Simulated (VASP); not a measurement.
# SnSe (Fm-3m) in VASP: single point with r2SCANh

Aim: the single point of SnSe with r2SCANh.

Program: VASP 6.6.1. These are calculated values, not measurements. Logs are shortened: lines on timing, memory, paths and dates and some standing lists are left out, and cuts for length are marked.

### 1 The cell of the first run

Symmetry: Fm-3m, No. 225, cubic system. The conventional cell has a = 5.953 Å, b = 5.953 Å, c = 5.953 Å, α = 90.00°, β = 90.00°, γ = 90.00°. Sn (site symmetry m-3m) has 6 Se at 2.98 Å within 3.9 Å. Se (site symmetry m-3m) has 6 Sn at 2.98 Å within 3.9 Å.

### 2 Single point, r2SCANh

The input, POSCAR:

```
SnSe
1.0
    0.0000000000      2.9764102279      2.9764102279
    2.9764102279      0.0000000000      2.9764102279
    2.9764102279      2.9764102279      0.0000000000
Sn Se
1 1
Direct
    0.0000000000      0.0000000000      0.0000000000
    0.5000000000      0.5000000000      0.5000000000
```

The input, INCAR.step1:

```
  PREC = Accurate
  ENCUT = 520
  EDIFF = 1E-5
  ISMEAR = 0
  SIGMA = 0.01
  LREAL = F
  LASPH = T
  NELM = 100
  ALGO = Normal
  ISIF = 2
  LWAVE = T
  LCHARG = F
  GGA = PE
  NBANDS = 17
  LUSENCCL = F
```

The input, INCAR.step2:

```
  PREC = Accurate
  ENCUT = 520
  EDIFF = 1E-7
  ISMEAR = 0
  SIGMA = 0.01
  LREAL = F
  LASPH = T
  NELM = 100
  ALGO = Normal
  ISIF = 2
  LWAVE = F
  LCHARG = F
  METAGGA = R2SCAN
  LHFCALC = T
  AEXX = 0.1
  LMIXTAU = T
  PRECFOCK = Normal
  ISTART = 1
  NBANDS = 17
  LUSENCCL = F
```

The input, KPOINTS:

```
regular mesh
0
Gamma
  4 4 4
```

Potentials or basis: VASP PAW PBE potentials, release 64 (Sn_d, Se).

Run with:

```sh
$ cat potpaw_PBE.64/Sn_d/POTCAR potpaw_PBE.64/Se/POTCAR > POTCAR
$ cp INCAR.step1 INCAR
$ mpirun -np 1 vasp_std > vasp.out
$ cp INCAR.step2 INCAR
$ mpirun -np 1 vasp_std > vasp.out
```

OUTCAR:

```text
PREC = Accurate
   ENCUT = 520
   EDIFF = 1E-7
   ISMEAR = 0
   LREAL = F
   LASPH = T
   NELM = 100
   ISIF = 2
   METAGGA = R2SCAN
   LHFCALC = T
   AEXX = 0.1
   PRECFOCK = Normal
   ISTART = 1

 ion  position               nearest neighbor table
   1  0.000  0.000  0.000-   2 2.98   2 2.98   2 2.98   2 2.98   2 2.98   2 2.98
   2  0.500  0.500  0.500-   1 2.98   1 2.98   1 2.98   1 2.98   1 2.98   1 2.98

  LATTYP: Found a face centered cubic cell.
 ALAT       =     5.9528204558

  Lattice vectors:

 A1 = (   0.0000000000,   2.9764102279,   2.9764102279)
 A2 = (   2.9764102279,   0.0000000000,   2.9764102279)
 A3 = (   2.9764102279,   2.9764102279,   0.0000000000)

Analysis of symmetry for initial positions (statically):
=====================================================================
 Subroutine PRICEL returns:
 Original cell was already a primitive cell.

 Routine SETGRP: Setting up the symmetry group for a
 face centered cubic supercell.

 Subroutine GETGRP returns: Found 48 space group operations
 (whereof 48 operations were pure point group operations)
 out of a pool of 48 trial point group operations.

The static configuration has the point symmetry O_h .

Analysis of symmetry for dynamics (positions and initial velocities):
=====================================================================
 Subroutine PRICEL returns:
 Original cell was already a primitive cell.

 Routine SETGRP: Setting up the symmetry group for a
 face centered cubic supercell.

 Subroutine GETGRP returns: Found 48 space group operations
 (whereof 48 operations were pure point group operations)
 out of a pool of 48 trial point group operations.

The dynamic configuration has the point symmetry O_h .

 Subroutine INISYM returns: Found 48 space group operations
 (whereof 48 operations are pure point group operations),
 and found     1 'primitive' translations

----------------------------------------------------------------------------------------

                                     Primitive cell

  volume of cell :      52.7361

  direct lattice vectors                    reciprocal lattice vectors
     0.000000000  2.976410228  2.976410228    -0.167987596  0.167987596  0.167987596
     2.976410228  0.000000000  2.976410228     0.167987596 -0.167987596  0.167987596
     2.976410228  2.976410228  0.000000000     0.167987596  0.167987596 -0.167987596

  length of vectors
     4.209279711  4.209279711  4.209279711     0.290963052  0.290963052  0.290963052

  position of ions in fractional coordinates (direct lattice)
     0.000000000  0.000000000  0.000000000
     0.500000000  0.500000000  0.500000000

  ion indices of the primitive-cell ions
   primitive index   ion index
                 1           1
                 2           2

----------------------------------------------------------------------------------------

 KPOINTS: regular mesh

Automatic generation of k-mesh.
 Grid dimensions read from file:
 generate k-points for:    4    4    4

 Generating k-lattice:

  Cartesian coordinates                     Fractional coordinates (reciprocal lattice)
    -0.041996899  0.041996899  0.041996899     0.250000000  0.000000000  0.000000000
     0.041996899 -0.041996899  0.041996899     0.000000000  0.250000000  0.000000000
     0.041996899  0.041996899 -0.041996899     0.000000000  0.000000000  0.250000000

  Length of vectors
     0.072740763  0.072740763  0.072740763

  Shift w.r.t. Gamma in fractional coordinates (k-lattice)
     0.000000000  0.000000000  0.000000000

 Subroutine IBZKPT returns following result:
 ===========================================

 Found      8 irreducible k-points:

 Following reciprocal coordinates:
            Coordinates               Weight
  0.000000  0.000000  0.000000      1.000000
  0.250000  0.000000  0.000000      8.000000
  0.500000  0.000000  0.000000      4.000000
  0.250000  0.250000  0.000000      6.000000
  0.500000  0.250000  0.000000     24.000000
 -0.250000  0.250000  0.000000     12.000000
  0.500000  0.500000  0.000000      3.000000
 -0.250000  0.500000  0.250000      6.000000
   k-points           NKPTS =      8   k-points in BZ     NKDIM =     64   number of bands    NBANDS=     17
   number of dos      NEDOS =    301   number of ions     NIONS =      2
   total plane-waves  NPLWV =  32768
   dimension x,y,z NGX =    32 NGY =   32 NGZ =   32
   dimension x,y,z NGXF=    64 NGYF=   64 NGZF=   64
   ions per type =               1   1
   NGX,Y,Z   is equivalent  to a cutoff of  12.64, 12.64, 12.64 a.u.
   NGXF,Y,Z  is equivalent  to a cutoff of  25.28, 25.28, 25.28 a.u.
 SYSTEM =  unknown system
   PREC   = accura    normal or accurate (medium, high low for compatibility)
   ISTART =      1    job   : 0-new  1-cont  2-samecut
   ICHARG =      0    charge: 1-file 2-atom 10-const
   ISPIN  =      1    spin polarized calculation?
   LNONCOLLINEAR =      F non collinear calculations
   LSORBIT =      F    spin-orbit coupling
   LASPH  =      T    aspherical Exc in radial PAW
   ENCUT  =  520.0 eV  38.22 Ry    6.18 a.u.   7.83  7.83  7.83*2*pi/ulx,y,z
   NELM   =    100;   NELMIN=  2; NELMDL=  0     # of ELM steps
   EDIFF  = 0.1E-06   stopping-criterion for ELM
   LREAL  =      F    real-space projection
   EDIFFG = 0.1E-05   stopping-criterion for IOM
   NSW    =      0    number of steps for IOM
   IBRION =     -1    ionic relax: 0-MD 1-quasi-New 2-CG
   NFREE  =      0    steps in history (QN), initial steepest desc. (CG)
   ISIF   =      2    stress and relaxation
   ISYM   =      3    0-nonsym 1-usesym 2-fastsym
   POTIM  = 0.5000    time-step for ionic-motion
   TEBEG  =    0.0;   TEEND  =   0.0 temperature during run
   PSTRESS=    0.0 pullay stress
   NELECT =      20.0000    total number of electrons
   NUPDOWN=      -1.0000    fix difference up-down
   EMIN   =  10.00;   EMAX   =-10.00  energy-range for DOS
   EFERMI =   0.00;   METHOD = LEGACY
   ISMEAR =     0;   SIGMA  =   0.01  broadening in eV -4-tet -1-fermi 0-gaus
   EFERMI_NEDOS =   21; number of points for ismear=-14 and -15
   IALGO  =     38    algorithm
   IMIX   =      1    mixing-type and parameters
     AMIX     =   0.40;   BMIX     =  1.00
     AMIX_MAG =   1.60;   BMIX_MAG =  1.00
  volume/ion in A,a.u.               =      26.37       177.94
  Fermi-wavevector in a.u.,A,eV,Ry     =   1.184992  2.239310 19.105379  1.404206
  Thomas-Fermi vector in A             =   2.321195
   LORBIT       =      0    0 simple, 1 ext, 2 COOP (PROOUT), +10 PAW based schemes
   METAGGA = R2SCAN    functional components
   LHFCALC =     T    Hartree Fock is set to
   PRECFOCK=normal    Normal, Fast or Accurate (Low or Medium for compatibility)
   ENCUT4O =  -1.0   cutoff for four orbital integrals eV
   NKREDX  =     1    reduce k-point grid by
   NKREDY  =     1    reduce k-point grid by
   NKREDZ  =     1    reduce k-point grid by
   AEXX    =    0.1000 exact exchange contribution
   HFSCREEN=    0.0000 screening length (either q_TF or 0.3 A-1)
   HFSCREENC=   0.0000 screening length for correlation (either q_TF or 0.3 A-1)
   ENCUTFOCK=  -1.0 apply spherical cutoff to Coloumb kernel
   IVDW    =     0    specifies the selected vdW correction
   LEPSILON=     F    determine dielectric tensor
   LRPA    =     F    only Hartree local field effects (RPA)
 non-spin polarized calculation
 Gauss-broadening in eV      SIGMA  =   0.01
  energy-cutoff  :      520.00
  volume of cell :       52.74
 maximum number of plane-waves:      1428
  NGX = 24; NGY = 24; NGZ = 24

 number of electron      20.0000007 magnetization

 Free energy of the ion-electron system (eV)
  ---------------------------------------------------
  ext. energy  EPLUGINS =         0.00000000
  ---------------------------------------------------
  free energy    TOTEN  =       -37.85542050 eV

  energy without entropy =      -37.85542050  energy(sigma->0) =      -37.85542050

 E-fermi :   5.9711     XC(G=0):  -9.4823

 val. band max:        5.9234641451   @ k =   0.5000   0.0000   0.0000
 cond. band min:       6.7607229144   @ k =   0.5000   0.0000   0.0000
 fundamental gap:      0.8372587692
 Fermi energy:         5.9710913302

 k-point     1 :       0.0000    0.0000    0.0000
  band No.  band energies     occupation
      1     -17.5462      2.00000
      2     -17.5462      2.00000
      3     -17.5375      2.00000
      4     -17.5374      2.00000
      5     -17.5374      2.00000
      6      -9.7164      2.00000
[... 9 lines left out ...]
     16      12.3295      0.00000
     17      14.7276      0.00000

 k-point     2 :       0.2500    0.0000    0.0000
  band No.  band energies     occupation
      1     -17.5510      2.00000
      2     -17.5510      2.00000
      3     -17.5362      2.00000
      4     -17.5308      2.00000
      5     -17.5307      2.00000
      6      -9.2510      2.00000
[... 9 lines left out ...]
     16      13.7740      0.00000
     17      18.2995      0.00000

 k-point     3 :       0.5000    0.0000    0.0000
  band No.  band energies     occupation
      1     -17.5565      2.00000
      2     -17.5564      2.00000
      3     -17.5350      2.00000
      4     -17.5233      2.00000
      5     -17.5233      2.00000
      6      -8.6301      2.00000
[... 9 lines left out ...]
     16      16.9677      0.00000
     17      17.0029      0.00000

 k-point     4 :       0.2500    0.2500    0.0000
  band No.  band energies     occupation
      1     -17.5632      2.00000
      2     -17.5418      2.00000
      3     -17.5414      2.00000
      4     -17.5273      2.00000
      5     -17.5273      2.00000
      6      -9.0933      2.00000
[... 9 lines left out ...]
     16      15.8952      0.00000
     17      15.8953      0.00000

 k-point     5 :       0.5000    0.2500    0.0000
  band No.  band energies     occupation
      1     -17.5706      2.00000
      2     -17.5462      2.00000
      3     -17.5373      2.00000
      4     -17.5239      2.00000
      5     -17.5206      2.00000
      6      -8.4720      2.00000
[... 9 lines left out ...]
     16      17.5180      0.00000
     17      18.3530      0.00000

 k-point     6 :      -0.2500    0.2500    0.0000
  band No.  band energies     occupation
      1     -17.5587      2.00000
      2     -17.5530      2.00000
      3     -17.5319      2.00000
      4     -17.5272      2.00000
      5     -17.5266      2.00000
      6      -8.6803      2.00000
[... 9 lines left out ...]
     16      16.0186      0.00000
     17      17.2542      0.00000

 k-point     7 :       0.5000    0.5000    0.0000
  band No.  band energies     occupation
      1     -17.5867      2.00000
      2     -17.5453      2.00000
      3     -17.5373      2.00000
      4     -17.5167      2.00000
      5     -17.5167      2.00000
      6      -8.2850      2.00000
[... 9 lines left out ...]
     16      18.9050      0.00000
     17      19.4979      0.00000

 k-point     8 :      -0.2500    0.5000    0.2500
  band No.  band energies     occupation
      1     -17.5744      2.00000
      2     -17.5464      2.00000
      3     -17.5313      2.00000
      4     -17.5312      2.00000
      5     -17.5166      2.00000
      6      -8.2549      2.00000
[... 9 lines left out ...]
     16      18.2607      0.00000
     17      19.6343      0.00000

------------------------ aborting loop because EDIFF is reached ----------------------------------------

  FORCE on cell =-STRESS in cart. coord.  units (eV):
  Direction    XX          YY          ZZ          XY          YZ          ZX
  --------------------------------------------------------------------------------------
  -------------------------------------------------------------------------------------
  Total       -0.0279746     -0.0279746     -0.0279746     -0.0000000     -0.0000000      0.0000000
  in kB       -0.8498973     -0.8498973     -0.8498973     -0.0000000     -0.0000000      0.0000000
  external PRESSURE =      -0.8498973 kB  Pullay stress =       0.0000000 kB

 VOLUME and BASIS-vectors are now :
 -----------------------------------------------------------------------------
  energy-cutoff  :      520.00
  volume of cell :       52.74
      direct lattice vectors                 reciprocal lattice vectors
     0.000000000  2.976410228  2.976410228    -0.167987596  0.167987596  0.167987596
     2.976410228  0.000000000  2.976410228     0.167987596 -0.167987596  0.167987596
     2.976410228  2.976410228  0.000000000     0.167987596  0.167987596 -0.167987596

 POSITION                                       TOTAL-FORCE (eV/Angst)
 -----------------------------------------------------------------------------------
      0.00000      0.00000      0.00000         0.000000     -0.000000     -0.000000
      2.97641      2.97641      2.97641         0.000000      0.000000      0.000000
 -----------------------------------------------------------------------------------
    total drift:                                0.000000      0.000000      0.000000

  FREE ENERGIE OF THE ION-ELECTRON SYSTEM (eV)
  ---------------------------------------------------
  free  energy   TOTEN  =       -37.8554204951 eV

  energy  without entropy=      -37.8554204951  energy(sigma->0) =      -37.85542050
```

Run time: 13 min. Hardware: 1 × NVIDIA H100 80GB with 1 thread of AMD EPYC 7R13 (Zen 3), shared host; peak memory 1.3 GiB.

Results:

- Free energy: -37.8554 eV
- Pressure: -0.1 GPa
- Band gap on the k mesh: 0.84 eV

Caveat: the k points lie up to 0.46 Å⁻¹ apart; the PAW data sets were made with another functional, which shifts forces and pressure a little; spin-orbit coupling is left out, which moves the levels of the heavy elements.
